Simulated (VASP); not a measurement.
# NiI2: input slips in a phonon run and what they do, part 2 of 2

Some phonon runs on NiI2 get a fault in the input on purpose. Which of them show, and how? The starting structure is a cell with measured lattice constants from the literature and the atomic positions of a computed structure of the Materials Project.

VASP 6.6.1.

Results so far: reference A2u 189.8 cm⁻¹.

### Step 3. Modes with a k mesh far too coarse

Level of this step: LDA, DFT+U (Ni d 6.2 eV), spin-polarised from a ferromagnetic start; plane waves and PAW (I, Ni) (VASP).

A slip made on purpose: a k mesh far too coarse. Against step 2 the input has a 2×2×2 mesh (also changed: NELM and KPAR).

Contents of INCAR:

```
SYSTEM = NiI2
PREC = Accurate
ENCUT = 450
EDIFF = 1E-08
NELM = 60
ISMEAR = 0
SIGMA = 0.03
LREAL = .FALSE.
ALGO = Normal
GGA = CA
NBANDS = 20
ISPIN = 2
MAGMOM = 0 0 1
LDAU = .TRUE.
LDAUTYPE = 2
LDAUL = -1 2
LDAUU = 0 6.2
LDAUJ = 0 0
LDAUPRINT = 1
LASPH = .TRUE.
LMAXMIX = 4
LORBIT = 11
LWAVE = .FALSE.
LCHARG = .FALSE.
IBRION = 6
NFREE = 2
POTIM = 0.015
NSW = 1
ISIF = 2
```

Contents of POSCAR:

```
NiI2
1.0
   -3.8331967669      0.0000000000      0.0000000000
    1.9165983834     -3.3196457779      0.0000000000
    1.9165983834      1.1065485926      6.4595603370
I Ni
2 1
Direct
    0.4887815199      0.7443907600      0.2331722798
    0.5112184801      0.2556092400      0.7668277202
    0.0000000000      0.0000000000      0.0000000000
```

Contents of KPOINTS:

```
Automatic mesh
0
Gamma
2 2 2
0 0 0
```

Potentials, in the order of the species: I and Ni (LDA family, release 64).

Started as:

```bash
> mpirun -np 8 vasp_std
```

What it wrote:

```text
[banner, memory and clock lines left out]
running    8 mpi-ranks, on    1 nodes
[...]
[... a notice as in an earlier step ...]

 LDA part: xc-table for (Slater(with rela. corr.)+CA(PZ))
 , standard interpolation
|                                                                             |
|           W    W    AA    RRRRR   N    N  II  N    N   GGGG   !!!           |
|           W    W   A  A   R    R  NN   N  II  NN   N  G    G  !!!           |
|           W    W  A    A  R    R  N N  N  II  N N  N  G       !!!           |
|           W WW W  AAAAAA  RRRRR   N  N N  II  N  N N  G  GGG   !            |
|           WW  WW  A    A  R   R   N   NN  II  N   NN  G    G                |
|           W    W  A    A  R    R  N    N  II  N    N   GGGG   !!!           |
|                                                                             |
|     The number of bands has been changed from the values supplied in        |
|     The orbitals not found in the WAVECAR file will be initialized with     |
[...]
DAV:   3    -0.602733422863E+01   -0.13246E+02   -0.13133E+02   488   0.710E+01
DAV:   4    -0.634071976901E+01   -0.31339E+00   -0.31318E+00   536   0.108E+01
[...]
DAV:  18    -0.711537158695E+01   -0.28576E-06   -0.43260E-07   520   0.748E-03    0.188E-03
DAV:  19    -0.711537165291E+01   -0.65960E-07   -0.27067E-07   512   0.668E-03    0.728E-04
DAV:  20    -0.711537165862E+01   -0.57096E-08   -0.32355E-08   472   0.172E-03
   1 F= -.71153717E+01 E0= -.71153717E+01  d E =-.110178E-13  mag=     2.0000
[... from here on, the cycles between the ionic steps are left out ...]
   2 F= -.71151112E+01 E0= -.71151112E+01  d E =-.431879E-13  mag=     2.0000
   3 F= -.71151111E+01 E0= -.71151111E+01  d E =-.431915E-13  mag=     2.0000
   4 F= -.71081865E+01 E0= -.71081865E+01  d E =-.189185E-14  mag=     2.0000
   5 F= -.71215322E+01 E0= -.71215322E+01  d E =-.114770E-14  mag=     2.0000
   6 F= -.71147794E+01 E0= -.71147794E+01  d E =-.103015E-13  mag=     2.0000
   7 F= -.71147794E+01 E0= -.71147794E+01  d E =-.103004E-13  mag=     2.0000
   8 F= -.71147212E+01 E0= -.71147212E+01  d E =-.133115E-13  mag=     2.0000
   9 F= -.71147212E+01 E0= -.71147212E+01  d E =-.132994E-13  mag=     2.0000
 Finite differences progress:
  Degree of freedom:   4/  4
  Displacement:        2/  2
  Total:               8/  8
```

Run time: 30 s. Hardware: 8 MPI ranks of Intel Xeon Platinum 8259CL at 2.50GHz (Skylake/Cascade Lake), shared host; peak memory 1 GiB.

Parts of OUTCAR (step 3):

```text
  Total        3.1739823      3.1739823     -1.0737780      0.0000000      0.0000000      0.0000000
  in kB       61.8670292     61.8670292    -20.9300021      0.0000000      0.0000000      0.0000000
  external PRESSURE =      34.2680188 kB  Pullay stress =       0.0000000 kB

 POSITION                                       TOTAL-FORCE (eV/Angst)
 -----------------------------------------------------------------------------------
     -0.00000     -2.21310      1.50619         0.000000      0.000000     -0.487839
     -0.00000      0.00000      4.95337        -0.000000     -0.000000      0.401128
     -0.00000      0.00000     -0.01500        -0.000000     -0.000000      0.086712
 -----------------------------------------------------------------------------------
    total drift:                               -0.000015     -0.000009      0.000212

  FREE ENERGIE OF THE ION-ELECTRON SYSTEM (eV)
  ---------------------------------------------------
  free  energy   TOTEN  =        -7.1147211831 eV

  energy  without entropy=       -7.1147211831  energy(sigma->0) =       -7.11472118

 magnetization (x)
# of ion       s       p       d       tot
------------------------------------------
    1        0.008   0.233  -0.000   0.241
    2        0.008   0.233  -0.000   0.241
    3       -0.000  -0.001   1.330   1.329
--------------------------------------------------
tot          0.016   0.464   1.330   1.810

[... 1 part as in an earlier step ...]

[... 2 further parts left out ...]
[key lines of the parts left out:]
E-fermi :   5.3362
```

The last energy, forces and stress in OUTCAR belong to the last displaced cell, not to that of POSCAR.

With a k mesh far too coarse the modes are A2u 181.6, Eu 173.4, A1g 115.5, Eg 65.4 cm⁻¹; the largest shift is -12.8 cm⁻¹, in A1g, from the reference.

### Step 4. Modes with one-sided displacements

A slip made on purpose: one-sided displacements. Against step 2 the input has NFREE = 1 (also changed: NELM).

INCAR: that of step 3 with these lines changed.

```diff
@@ -24,4 +24,5 @@
 LCHARG = .FALSE.
+KPAR = 8
 IBRION = 6
-NFREE = 2
+NFREE = 1
 POTIM = 0.015
```

POSCAR is that of step 3.

Contents of KPOINTS:

```
Automatic mesh
0
Gamma
10 10 10
0 0 0
```

Started as:

```bash
> mpirun -np 8 vasp_std
```

What it wrote:

```text
[banner, memory and clock lines left out]
running    8 mpi-ranks, on    1 nodes
[...]
[... a notice as in an earlier step ...]

 LDA part: xc-table for (Slater(with rela. corr.)+CA(PZ))
 , standard interpolation
 POSCAR, INCAR and KPOINTS ok, starting setup
[...]
entering main loop
       N       E                     dE             d eps       ncg     rms          rms(c)
[... 21 cycles as in an earlier step ...]
   1 F= -.82925716E+01 E0= -.82925716E+01  d E =-.570118E-14  mag=     2.0000
[... from here on, the cycles between the ionic steps are left out ...]
   2 F= -.82922871E+01 E0= -.82922871E+01  d E =-.685086E-14  mag=     2.0000
   3 F= -.82919595E+01 E0= -.82919595E+01  d E =-.108647E-14  mag=     2.0000
   4 F= -.82920387E+01 E0= -.82920387E+01  d E =-.583511E-14  mag=     2.0000
   5 F= -.82918602E+01 E0= -.82918602E+01  d E =-.822676E-14  mag=     2.0000
 Finite differences progress:
  Degree of freedom:   4/  4
  Displacement:        1/  1
  Total:               4/  4
```

Run time: 5.1 min. Hardware: 8 MPI ranks; peak memory 9 GiB.

From OUTCAR (step 4):

```text
  Total        0.0017292      0.0017292     -0.0069299      0.0000000      0.0000000      0.0000000
  in kB        0.0337059      0.0337059     -0.1350766      0.0000000      0.0000000      0.0000000
  external PRESSURE =      -0.0225549 kB  Pullay stress =       0.0000000 kB

 POSITION                                       TOTAL-FORCE (eV/Angst)
 -----------------------------------------------------------------------------------
     -0.00000     -2.21310      1.50619        -0.000000     -0.000000      0.047541
     -0.00000      0.00000      4.95337        -0.000000     -0.000000      0.047271
      0.00000      0.00000      0.01500         0.000000      0.000000     -0.094811
 -----------------------------------------------------------------------------------
    total drift:                               -0.000670      0.000009     -0.000147

  FREE ENERGIE OF THE ION-ELECTRON SYSTEM (eV)
  ---------------------------------------------------
  free  energy   TOTEN  =        -8.2918601808 eV

  energy  without entropy=       -8.2918601808  energy(sigma->0) =       -8.29186018

[... 3 parts as in an earlier step ...]

[... 1 further part left out ...]
[key lines of the parts left out:]
E-fermi :   5.2535
```

With one-sided displacements the modes are A2u 189.7, Eu 164.6, A1g 127.7, Eg 76.2 cm⁻¹; the largest shift is -0.6 cm⁻¹, in A1g, from the reference.

### Step 5. Modes with a loose electronic threshold

A slip made on purpose: a loose electronic threshold. Against step 2 the input has EDIFF = 1E-04 (also changed: NELM).

INCAR: that of step 4 with these lines changed.

```diff
@@ -3,3 +3,3 @@
 ENCUT = 450
-EDIFF = 1E-08
+EDIFF = 1E-04
 NELM = 60
@@ -26,3 +26,3 @@
 IBRION = 6
-NFREE = 1
+NFREE = 2
 POTIM = 0.015
```

POSCAR is that of step 4.

KPOINTS is that of step 4.

Started as:

```bash
> mpirun -np 8 vasp_std
```

What it wrote:

```text
[... set-up lines as in an earlier step ...]
 entering main loop
       N       E                     dE             d eps       ncg     rms          rms(c)
[... 11 cycles as in an earlier step ...]
DAV:  12    -0.829246263747E+01   -0.29119E-03   -0.20744E-03 10816   0.458E-01    0.131E-01
DAV:  13    -0.829250970622E+01   -0.47069E-04   -0.34847E-04 10348   0.493E-01
   1 F= -.82925097E+01 E0= -.82925097E+01  d E =-.788374E-14  mag=     1.9986
[... from here on, the cycles between the ionic steps are left out ...]
   2 F= -.82922744E+01 E0= -.82922744E+01  d E =-.669821E-14  mag=     2.0000
   3 F= -.82922716E+01 E0= -.82922716E+01  d E =-.697377E-14  mag=     2.0000
   4 F= -.82919190E+01 E0= -.82919190E+01  d E =-.113742E-14  mag=     2.0000
   5 F= -.82919704E+01 E0= -.82919704E+01  d E =-.456167E-13  mag=     2.0000
   6 F= -.82920385E+01 E0= -.82920385E+01  d E =-.525380E-14  mag=     2.0000
   7 F= -.82920183E+01 E0= -.82920183E+01  d E =-.482140E-14  mag=     2.0000
   8 F= -.82918525E+01 E0= -.82918525E+01  d E =-.738002E-14  mag=     2.0000
   9 F= -.82918453E+01 E0= -.82918453E+01  d E =-.677641E-14  mag=     2.0000
 Finite differences progress:
  Degree of freedom:   4/  4
  Displacement:        2/  2
  Total:               8/  8
```

Run time: 3 min. Hardware: 8 MPI ranks; peak memory 13 GiB.

Parts of OUTCAR (step 5):

```text
  Total        0.0774259      0.0774259      0.0700598      0.0000000     -0.0000000     -0.0000000
  in kB        1.5091802      1.5091802      1.3656011      0.0000000     -0.0000000     -0.0000000
  external PRESSURE =       1.4613205 kB  Pullay stress =       0.0000000 kB

 POSITION                                       TOTAL-FORCE (eV/Angst)
 -----------------------------------------------------------------------------------
     -0.00000     -2.21310      1.50619         0.000000      0.000000     -0.045598
     -0.00000      0.00000      4.95337         0.000000      0.000000     -0.047614
     -0.00000      0.00000     -0.01500        -0.000000     -0.000000      0.093211
 -----------------------------------------------------------------------------------
    total drift:                                0.005987     -0.000223      0.000092

  FREE ENERGIE OF THE ION-ELECTRON SYSTEM (eV)
  ---------------------------------------------------
  free  energy   TOTEN  =        -8.2918453251 eV

  energy  without entropy=       -8.2918453251  energy(sigma->0) =       -8.29184533

 magnetization (x)
# of ion       s       p       d       tot
------------------------------------------
    1        0.010   0.176   0.002   0.187
    2        0.010   0.176   0.002   0.187
    3        0.003   0.003   1.425   1.431
--------------------------------------------------
tot          0.022   0.355   1.429   1.806

[... 2 parts as in an earlier step ...]

[... 1 further part left out ...]
[key lines of the parts left out:]
E-fermi :   5.2535
```

With a loose electronic threshold the modes are A2u 188.8, Eu 164.1, A1g 129.1, Eg 81.9 cm⁻¹; the largest shift is +6.0 cm⁻¹, in Eg, from the reference.

### Step 6. Modes with spin polarisation switched off

A slip made on purpose: spin polarisation switched off. Against step 2 the input has no ISPIN, no MAGMOM and another starting structure (also changed: NBANDS). The cell comes from a relaxation at this level, not shown (70.65 Å³).

INCAR: that of step 5 with these lines changed.

```diff
@@ -3,4 +3,4 @@
 ENCUT = 450
-EDIFF = 1E-04
-NELM = 60
+EDIFF = 1E-08
+NELM = 100
 ISMEAR = 0
@@ -10,5 +10,3 @@
 GGA = CA
-NBANDS = 20
-ISPIN = 2
-MAGMOM = 0 0 1
+NBANDS = 18
 LDAU = .TRUE.
```

Contents of POSCAR:

```
NiI2
1.0
   -3.6963790726      0.0000000000      0.0000000000
    1.8481895363     -3.2011581789      0.0000000000
    1.8481895363      1.0670527263      5.9706920861
I Ni
2 1
Direct
    0.4953008004      0.7476504002      0.2429512006
    0.5046991996      0.2523495998      0.7570487994
    0.0000000000      0.0000000000      0.0000000000
```

KPOINTS is that of step 5.

Started as:

```bash
> mpirun -np 8 vasp_std
```

What it wrote:

```text
[... set-up lines as in an earlier step ...]
 entering main loop
       N       E                     dE             d eps       ncg     rms          rms(c)
DAV:   1     0.138756117091E+03    0.13876E+03   -0.95460E+03  4208   0.113E+03
DAV:   2     0.313586010256E+01   -0.13562E+03   -0.13156E+03  4624   0.241E+02
DAV:   3    -0.725395210199E+01   -0.10390E+02   -0.10256E+02  4932   0.794E+01
DAV:   4    -0.750414857816E+01   -0.25020E+00   -0.24959E+00  5830   0.118E+01
[...]
DAV:  16    -0.742401587359E+01   -0.55489E-07   -0.77464E-07  6108   0.168E-02    0.554E-03
DAV:  17    -0.742401586158E+01    0.12016E-07   -0.21472E-07  4910   0.372E-03    0.447E-03
DAV:  18    -0.742401586012E+01    0.14561E-08   -0.18088E-08  3200   0.191E-03
   1 F= -.74240159E+01 E0= -.74232279E+01  d E =-.157593E-02
[... from here on, the cycles between the ionic steps are left out ...]
   2 F= -.74239394E+01 E0= -.74231737E+01  d E =-.153128E-02
   3 F= -.74239390E+01 E0= -.74231734E+01  d E =-.153131E-02
   4 F= -.74233684E+01 E0= -.74225945E+01  d E =-.154789E-02
   5 F= -.74233388E+01 E0= -.74225394E+01  d E =-.159885E-02
   6 F= -.74234302E+01 E0= -.74226424E+01  d E =-.157561E-02
   7 F= -.74234302E+01 E0= -.74226424E+01  d E =-.157561E-02
   8 F= -.74234752E+01 E0= -.74226873E+01  d E =-.157565E-02
   9 F= -.74234751E+01 E0= -.74226873E+01  d E =-.157564E-02
 Finite differences progress:
  Degree of freedom:   4/  4
  Displacement:        2/  2
  Total:               8/  8
```

Run time: 4.4 min. Hardware: 8 MPI ranks; peak memory 6.7 GiB; 35 min of CPU time.

Parts of OUTCAR (step 6):

```text
  Total       -0.0007912     -0.0007912     -0.0056472     -0.0000000      0.0000000     -0.0000000
  in kB       -0.0179420     -0.0179420     -0.1280668     -0.0000000      0.0000000     -0.0000000
  external PRESSURE =      -0.0546503 kB  Pullay stress =       0.0000000 kB

 POSITION                                       TOTAL-FORCE (eV/Angst)
 -----------------------------------------------------------------------------------
     -0.00000     -2.13411      1.45059         0.000000      0.000000     -0.036108
      0.00000      0.00000      4.52011         0.000000     -0.000000     -0.037423
     -0.00000      0.00000     -0.01500        -0.000000      0.000000      0.073531
 -----------------------------------------------------------------------------------
    total drift:                                0.000016      0.000010     -0.000352

  FREE ENERGIE OF THE ION-ELECTRON SYSTEM (eV)
  ---------------------------------------------------
  free  energy   TOTEN  =        -7.4234751492 eV

  energy  without entropy=       -7.4218995086  energy(sigma->0) =       -7.42268733

[... 3 further parts left out ...]
[key lines of the parts left out:]
E-fermi :   7.3947
```

With spin polarisation switched off the modes are Eu 173.0, A2u 167.3, A1g 142.0, Eg -50.0 cm⁻¹; Eg, real with the reference, turns imaginary. Imaginary, given as negative numbers: Eg.

### Step 7. The runs compared

```csv
run,A2u,Eu,A1g,Eg,"imaginary modes, each partner counted",core minutes
reference,189.8,164.4,128.3,75.9,0,70.3
a k mesh far too coarse,181.6,173.4,115.5,65.4,0,4.0
one-sided displacements,189.7,164.6,127.7,76.2,0,40.4
a loose electronic threshold,188.8,164.1,129.1,81.9,0,23.9
spin polarisation switched off,167.3,173.0,142.0,-50.0,2,35.2
```

Modes are in cm⁻¹, degenerate ones as one, matched between runs by symmetry and order. A number in brackets counts the listed modes of one symmetry from the lowest. The symmetry labels come from an automatic analysis and can be wrong where levels nearly coincide. Core minutes are wall time times ranks of the run shown, on a shared host.

### Step 8. Outcome

| Property | Result |
| --- | --- |
| A2u, reference | 189.8 cm⁻¹ |
| Eg, reference | 75.9 cm⁻¹ |
| A2u, a k mesh far too coarse | 181.6 cm⁻¹ |
| Eg, a k mesh far too coarse | 65.4 cm⁻¹ |
| A2u, one-sided displacements | 189.7 cm⁻¹ |
| Eg, one-sided displacements | 76.2 cm⁻¹ |
| A2u, a loose electronic threshold | 188.8 cm⁻¹ |
| Eg, a loose electronic threshold | 81.9 cm⁻¹ |
| A2u, spin polarisation switched off | 167.3 cm⁻¹ |
| Eg, spin polarisation switched off | -50.0 cm⁻¹ |

In words: Finished, but with signs in the output that stand out against the reference: a k mesh far too coarse, with modes off by up to -13 cm⁻¹, in A1g (signs: a pressure of 3.4 GPa on the undisplaced cell and forces of up to 0.45 eV/Å on the undisplaced atoms); a loose electronic threshold, with modes off by up to +6.0 cm⁻¹, in Eg (signs: a pressure of -0.1 GPa on the undisplaced cell); spin polarisation switched off, with Eg turned imaginary (signs: no moments, where the reference has 2.00 μB a cell, -5.6 GPa at the first ionic step (of the first relaxations, not shown; reference: -0.9 GPa) and imaginary modes). Little came of one-sided displacements in this material. The frequencies are harmonic, and the splitting of polar modes by their long-range field is left out. Further runs on this material are not shown.

[Lines on the potential files, build, host, timing and source positions are cut from VASP's logs without a mark.]

[Logs are printed without paths, hosts, clocks, repeated set-up lines and the standing remarks that a program may print on its own settings, such as how far it seeks lower states.]

[Hosts, paths, dates, database ids (printed as entryN), source tags and the programs' standing remarks are cut or masked in the printed files.]
